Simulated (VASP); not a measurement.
# FeS2 (Marcasite): what moves the LDA gap besides the functional, part 2 of 2

Aim: test what besides the functional moves the gap of FeS2 (Marcasite). The starting structure is a measured crystal structure from the Crystallography Open Database. Cell and atoms stay as given unless a step says otherwise.

VASP 6.6.1.

Results so far: reference 0.676 eV; cell and atoms relaxed by LDA 0.888 eV.

### Step 4. Bands with no band path

Level of this step: LDA, spin-polarised from an antiferromagnetic start; plane waves and PAW (Fe, S) (VASP).

Against step 2 the input has no band path (also changed: NBANDS).

File INCAR:

```
SYSTEM = FeS2
PREC = Accurate
ENCUT = 350
EDIFF = 1E-06
NELM = 100
ISMEAR = 0
SIGMA = 0.03
LREAL = .FALSE.
ALGO = Normal
GGA = CA
NBANDS = 29
ISPIN = 2
MAGMOM = 3 -3 0 0 0 0
LMAXMIX = 4
LORBIT = 11
LWAVE = .FALSE.
LCHARG = .FALSE.
KPAR = 4
```

File POSCAR:

```
FeS2
1.0
    4.4446000000      0.0000000000      0.0000000000
    0.0000000000      5.4246000000      0.0000000000
    0.0000000000      0.0000000000      3.3864000000
Fe S
2 4
Direct
    0.5000000000      0.5000000000      0.5000000000
    0.0000000000      0.0000000000      0.0000000000
    0.2996000000      0.8787000000      0.5000000000
    0.7004000000      0.1213000000      0.5000000000
    0.7996000000      0.6213000000      0.0000000000
    0.2004000000      0.3787000000      0.0000000000
```

File KPOINTS:

```
Automatic mesh
0
Gamma
6 4 6
0 0 0
```

The projector-augmented-wave data sets are Fe and S (LDA family, release 64).

The run is started by

```console
mpirun -np 4 vasp_std
```

The program printed:

```text
[... set-up lines as in an earlier step ...]
 entering main loop
       N       E                     dE             d eps       ncg     rms          rms(c)
DAV:   1     0.278317859535E+03    0.27832E+03   -0.13610E+04  5584   0.106E+03
DAV:   2    -0.109273360549E+02   -0.28925E+03   -0.27653E+03  5603   0.297E+02
DAV:   3    -0.422188173278E+02   -0.31291E+02   -0.29558E+02  7338   0.105E+02
DAV:   4    -0.438375196974E+02   -0.16187E+01   -0.16006E+01  7388   0.263E+01
[...]
DAV:  14    -0.418137136604E+02    0.12188E-04   -0.47160E-05  8359   0.545E-02    0.589E-02
DAV:  15    -0.418137104588E+02    0.32016E-05   -0.38296E-06  5557   0.220E-02    0.285E-02
DAV:  16    -0.418137102876E+02    0.17123E-06   -0.16118E-06  4251   0.921E-03
   1 F= -.41813710E+02 E0= -.41813710E+02  d E =-.932432E-17  mag=     0.0000
```

It took 85 s on 4 MPI ranks of AMD EPYC 7R43, shared host; peak memory 0.73 GiB; 5.6 min of CPU time.

Parts of OUTCAR (step 4):

```text
  Total       -5.4095003     -5.9292278     -5.8007016     -0.0000000      0.0000000      0.0000000
  in kB     -106.1522182   -116.3509835   -113.8288770     -0.0000000      0.0000000      0.0000000
  external PRESSURE =    -112.1106929 kB  Pullay stress =       0.0000000 kB

 POSITION                                       TOTAL-FORCE (eV/Angst)
 -----------------------------------------------------------------------------------
      2.22230      2.71230      1.69320         0.000000      0.000000      0.000000
      0.00000      0.00000      0.00000         0.000000      0.000000      0.000000
      1.33160      4.76660      1.69320        -0.463046     -0.272819      0.000000
      3.11300      0.65800      1.69320         0.463046      0.272819      0.000000
      3.55390      3.37030      0.00000        -0.463046      0.272819      0.000000
      0.89070      2.05430      0.00000         0.463046     -0.272819     -0.000000
 -----------------------------------------------------------------------------------
    total drift:                                0.000000      0.000000      0.000000

  FREE ENERGIE OF THE ION-ELECTRON SYSTEM (eV)
  ---------------------------------------------------
  free  energy   TOTEN  =       -41.8137102876 eV

  energy  without entropy=      -41.8137102876  energy(sigma->0) =      -41.81371029

 magnetization (x)
# of ion       s       p       d       tot
------------------------------------------
    1        0.000   0.000   0.000   0.000
    2       -0.000  -0.000  -0.000  -0.000
    3        0.000   0.000   0.000   0.000
    4        0.000   0.000   0.000   0.000
    5       -0.000  -0.000   0.000  -0.000
    6       -0.000  -0.000   0.000  -0.000
--------------------------------------------------
tot          0.000   0.000   0.000   0.000

[... 1 part as in an earlier step ...]

[... 2 further parts left out ...]
[key lines of the parts left out:]
E-fermi :   7.7739
```

With no band path the gap is 0.737 eV, +0.062 eV from the reference, read on the mesh alone.

### Step 5. Bands with a cutoff of 500 eV

Against step 2 the input has ENCUT = 500.

INCAR, as its differences from that of step 4:

```diff
@@ -2,3 +2,3 @@
 PREC = Accurate
-ENCUT = 350
+ENCUT = 500
 EDIFF = 1E-06
@@ -10,3 +10,3 @@
 GGA = CA
-NBANDS = 29
+NBANDS = 39
 ISPIN = 2
```

POSCAR is that of step 4.

KPOINTS is that of step 4.

File KPOINTS_OPT:

```
Line mode
8
Line-mode
Reciprocal
  0.00000000   0.00000000   0.00000000 GAMMA
  0.00000000   0.00000000   0.50000000 X

  0.00000000   0.00000000   0.50000000 X
  0.50000000   0.00000000   0.50000000 S

  0.50000000   0.00000000   0.50000000 S
  0.50000000   0.00000000   0.00000000 Y

  0.50000000   0.00000000   0.00000000 Y
  0.00000000   0.00000000   0.00000000 GAMMA

  0.00000000   0.00000000   0.00000000 GAMMA
  0.00000000   0.50000000   0.00000000 Z

  0.00000000   0.50000000   0.00000000 Z
  0.00000000   0.50000000   0.50000000 U

  0.00000000   0.50000000   0.50000000 U
  0.50000000   0.50000000   0.50000000 R

  0.50000000   0.50000000   0.50000000 R
  0.50000000   0.50000000   0.00000000 T

  0.50000000   0.50000000   0.00000000 T
  0.00000000   0.50000000   0.00000000 Z

  0.50000000   0.00000000   0.00000000 Y
  0.50000000   0.50000000   0.00000000 T

  0.00000000   0.50000000   0.50000000 U
  0.00000000   0.00000000   0.50000000 X

  0.50000000   0.00000000   0.50000000 S
  0.50000000   0.50000000   0.50000000 R
```

The run is started by

```console
mpirun -np 4 vasp_std
```

The program printed:

```text
[... set-up lines as in an earlier step ...]
 entering main loop
       N       E                     dE             d eps       ncg     rms          rms(c)
DAV:   1     0.317793562986E+03    0.31779E+03   -0.16260E+04  7552   0.105E+03
DAV:   2    -0.783325200585E+01   -0.32563E+03   -0.29833E+03  7775   0.271E+02
DAV:   3    -0.423972439248E+02   -0.34564E+02   -0.32606E+02  9031   0.961E+01
DAV:   4    -0.438493811857E+02   -0.14521E+01   -0.14364E+01  9443   0.202E+01
[...]
DAV:  13    -0.418112498211E+02    0.10430E-05   -0.10162E-04 11722   0.784E-02    0.942E-02
DAV:  14    -0.418112413124E+02    0.85087E-05   -0.22068E-05 11856   0.465E-02    0.308E-02
DAV:  15    -0.418112412807E+02    0.31702E-07   -0.30219E-06  7783   0.110E-02
   1 F= -.41811241E+02 E0= -.41811241E+02  d E =-.455316E-21  mag=    -0.0000
 Start KPOINTS_OPT (optional k-point list driver)
k-point batch [1-48\96]
       N       E                     dE             ncg
DAV:   1     0.213466807617E+05   -0.16165E+05     7560
DAV:   2     0.603194930957E+04   -0.15315E+05     7768
DAV:   3     0.445936227286E+04   -0.15726E+04     8987
DAV:   4     0.439974931607E+04   -0.59613E+02     9393
[...]
DAV:   8     0.439772084207E+04   -0.14905E-03     9009
DAV:   9     0.439772083402E+04   -0.80520E-05     6694
DAV:  10     0.439772083357E+04   -0.44798E-06     5814
k-point batch [49-96\96]
       N       E                     dE             ncg
DAV:   1     0.213610770906E+05   -0.34879E+05     7560
DAV:   2     0.609451552215E+04   -0.15267E+05     7806
DAV:   3     0.448592878088E+04   -0.16086E+04     8935
DAV:   4     0.442407910312E+04   -0.61850E+02     9252
[...]
DAV:   8     0.442201054092E+04   -0.19418E-03     8856
DAV:   9     0.442201052887E+04   -0.12048E-04     7044
DAV:  10     0.442201052832E+04   -0.55573E-06     5781
```

Run time: 5.2 min. Hardware: 4 MPI ranks; peak memory 1.7 GiB; 21 min of CPU time.

From OUTCAR (step 5):

```text
  Total       -5.3579622     -5.8631767     -5.7223458      0.0000000      0.0000000      0.0000000
  in kB     -105.1408707   -115.0548441   -112.2912785      0.0000000      0.0000000      0.0000000
  external PRESSURE =    -110.8289977 kB  Pullay stress =       0.0000000 kB

 POSITION                                       TOTAL-FORCE (eV/Angst)
 -----------------------------------------------------------------------------------
      2.22230      2.71230      1.69320         0.000000      0.000000      0.000000
      0.00000      0.00000      0.00000         0.000000      0.000000      0.000000
      1.33160      4.76660      1.69320        -0.458045     -0.267845      0.000000
      3.11300      0.65800      1.69320         0.458045      0.267845      0.000000
      3.55390      3.37030      0.00000        -0.458045      0.267845      0.000000
      0.89070      2.05430      0.00000         0.458045     -0.267845      0.000000
 -----------------------------------------------------------------------------------
    total drift:                                0.000000     -0.000000     -0.000000

  FREE ENERGIE OF THE ION-ELECTRON SYSTEM (eV)
  ---------------------------------------------------
  free  energy   TOTEN  =       -41.8112412807 eV

  energy  without entropy=      -41.8112412807  energy(sigma->0) =      -41.81124128

[... 2 parts as in an earlier step ...]

[... 2 further parts left out ...]
[key lines of the parts left out:]
E-fermi :   7.7953
```

With a cutoff of 500 eV the gap is 0.675 eV, -0.001 eV from the reference.

### Step 6. Bands with an 8×6×10 mesh

Against step 2 the input has an 8×6×10 mesh.

INCAR, as its differences from that of step 5:

```diff
@@ -2,3 +2,3 @@
 PREC = Accurate
-ENCUT = 500
+ENCUT = 350
 EDIFF = 1E-06
```

POSCAR is that of step 5.

File KPOINTS:

```
Automatic mesh
0
Gamma
8 6 10
0 0 0
```

KPOINTS_OPT is that of step 5.

The run is started by

```console
mpirun -np 4 vasp_std
```

The program printed:

```text
[... set-up lines as in an earlier step ...]
 entering main loop
       N       E                     dE             d eps       ncg     rms          rms(c)
DAV:   1     0.260811579546E+03    0.26081E+03   -0.12790E+04 18952   0.787E+02
DAV:   2    -0.168653014182E+02   -0.27768E+03   -0.25394E+03 20141   0.229E+02
DAV:   3    -0.429118844220E+02   -0.26047E+02   -0.24898E+02 22924   0.792E+01
DAV:   4    -0.438611204790E+02   -0.94924E+00   -0.94245E+00 23591   0.164E+01
[...]
DAV:  13    -0.418140639142E+02    0.27756E-05   -0.99890E-05 29263   0.785E-02    0.970E-02
DAV:  14    -0.418140553326E+02    0.85816E-05   -0.23022E-05 29567   0.473E-02    0.310E-02
DAV:  15    -0.418140553949E+02   -0.62249E-07   -0.32991E-06 20162   0.113E-02
   1 F= -.41814055E+02 E0= -.41814055E+02  d E =-.432981E-21  mag=     0.0000
 Start KPOINTS_OPT (optional k-point list driver)
k-point batch [1-96\96]
       N       E                     dE             ncg
DAV:   1     0.390778613934E+05   -0.42057E+05    15232
DAV:   2     0.128983378880E+05   -0.26180E+05    16063
DAV:   3     0.104864022206E+05   -0.24119E+04    18111
DAV:   4     0.104070047955E+05   -0.79397E+02    18490
[...]
DAV:   9     0.104041740028E+05   -0.14902E-04    13189
DAV:  10     0.104041740016E+05   -0.12574E-05    11506
DAV:  11     0.104041740012E+05   -0.39026E-06    11275
```

Wall time 6 min (4 MPI ranks); peak memory 2.1 GiB.

OUTCAR, selected parts (step 6):

```text
  Total       -5.4269992     -5.9395420     -5.8153520      0.0000000      0.0000000      0.0000000
  in kB     -106.4956049   -116.5533838   -114.1163657      0.0000000      0.0000000      0.0000000
  external PRESSURE =    -112.3884515 kB  Pullay stress =       0.0000000 kB

 POSITION                                       TOTAL-FORCE (eV/Angst)
 -----------------------------------------------------------------------------------
      2.22230      2.71230      1.69320         0.000000     -0.000000      0.000000
      0.00000      0.00000      0.00000         0.000000     -0.000000      0.000000
      1.33160      4.76660      1.69320        -0.464096     -0.272616      0.000000
      3.11300      0.65800      1.69320         0.464096      0.272616      0.000000
      3.55390      3.37030      0.00000        -0.464096      0.272616      0.000000
      0.89070      2.05430      0.00000         0.464096     -0.272616      0.000000
 -----------------------------------------------------------------------------------
    total drift:                                0.000000      0.000000      0.000000

  FREE ENERGIE OF THE ION-ELECTRON SYSTEM (eV)
  ---------------------------------------------------
  free  energy   TOTEN  =       -41.8140553949 eV

  energy  without entropy=      -41.8140553949  energy(sigma->0) =      -41.81405539

[... 2 parts as in an earlier step ...]

[... 2 further parts left out ...]
[key lines of the parts left out:]
E-fermi :   7.8216
```

With an 8×6×10 mesh the gap is 0.676 eV, +0.000 eV from the reference.

### Step 7. All runs side by side

| run | gap (eV) | change (eV) | core minutes |
| --- | --- | --- | --- |
| reference | 0.676 | - | 12.5 |
| cell and atoms relaxed by LDA | 0.888 | 0.212 | 12.3 |
| no band path | 0.737 | 0.062 | 5.67 |
| a cutoff of 500 eV | 0.675 | -0.001 | 20.9 |
| an 8×6×10 mesh | 0.676 | 0.0 | 24.1 |

Core minutes are wall time times ranks of the run shown, on a shared host.

### Step 8. Outcome

| Item | Value |
| --- | --- |
| reference gap | 0.676 eV |
| gap with cell and atoms relaxed by LDA | 0.888 eV |
| gap with no band path | 0.737 eV |
| gap with a cutoff of 500 eV | 0.675 eV |
| gap with an 8×6×10 mesh | 0.676 eV |

What this shows: Among the runs that read a gap along the path, the one with cell and atoms relaxed by LDA moves it most, by +0.212 eV. On finer settings it changes by -0.001 eV with a cutoff of 500 eV and +0.000 eV with an 8×6×10 mesh. Read on the mesh alone, without a band path, the gap comes out +0.062 eV from the reference: such a gap is an upper bound, and here at least one band edge lies off the mesh points. The functional's own error isn't tested here. Further runs on this material are not shown.

[Lines on the potential files, build, host, timing and source positions are cut from VASP's logs without a mark.]

[Logs are printed without paths, hosts, clocks, repeated set-up lines and the standing remarks that a program may print on its own settings, such as how far it seeks lower states.]

[Hosts, paths, dates, database ids (printed as entryN), source tags and the programs' standing remarks are cut or masked in the printed files.]
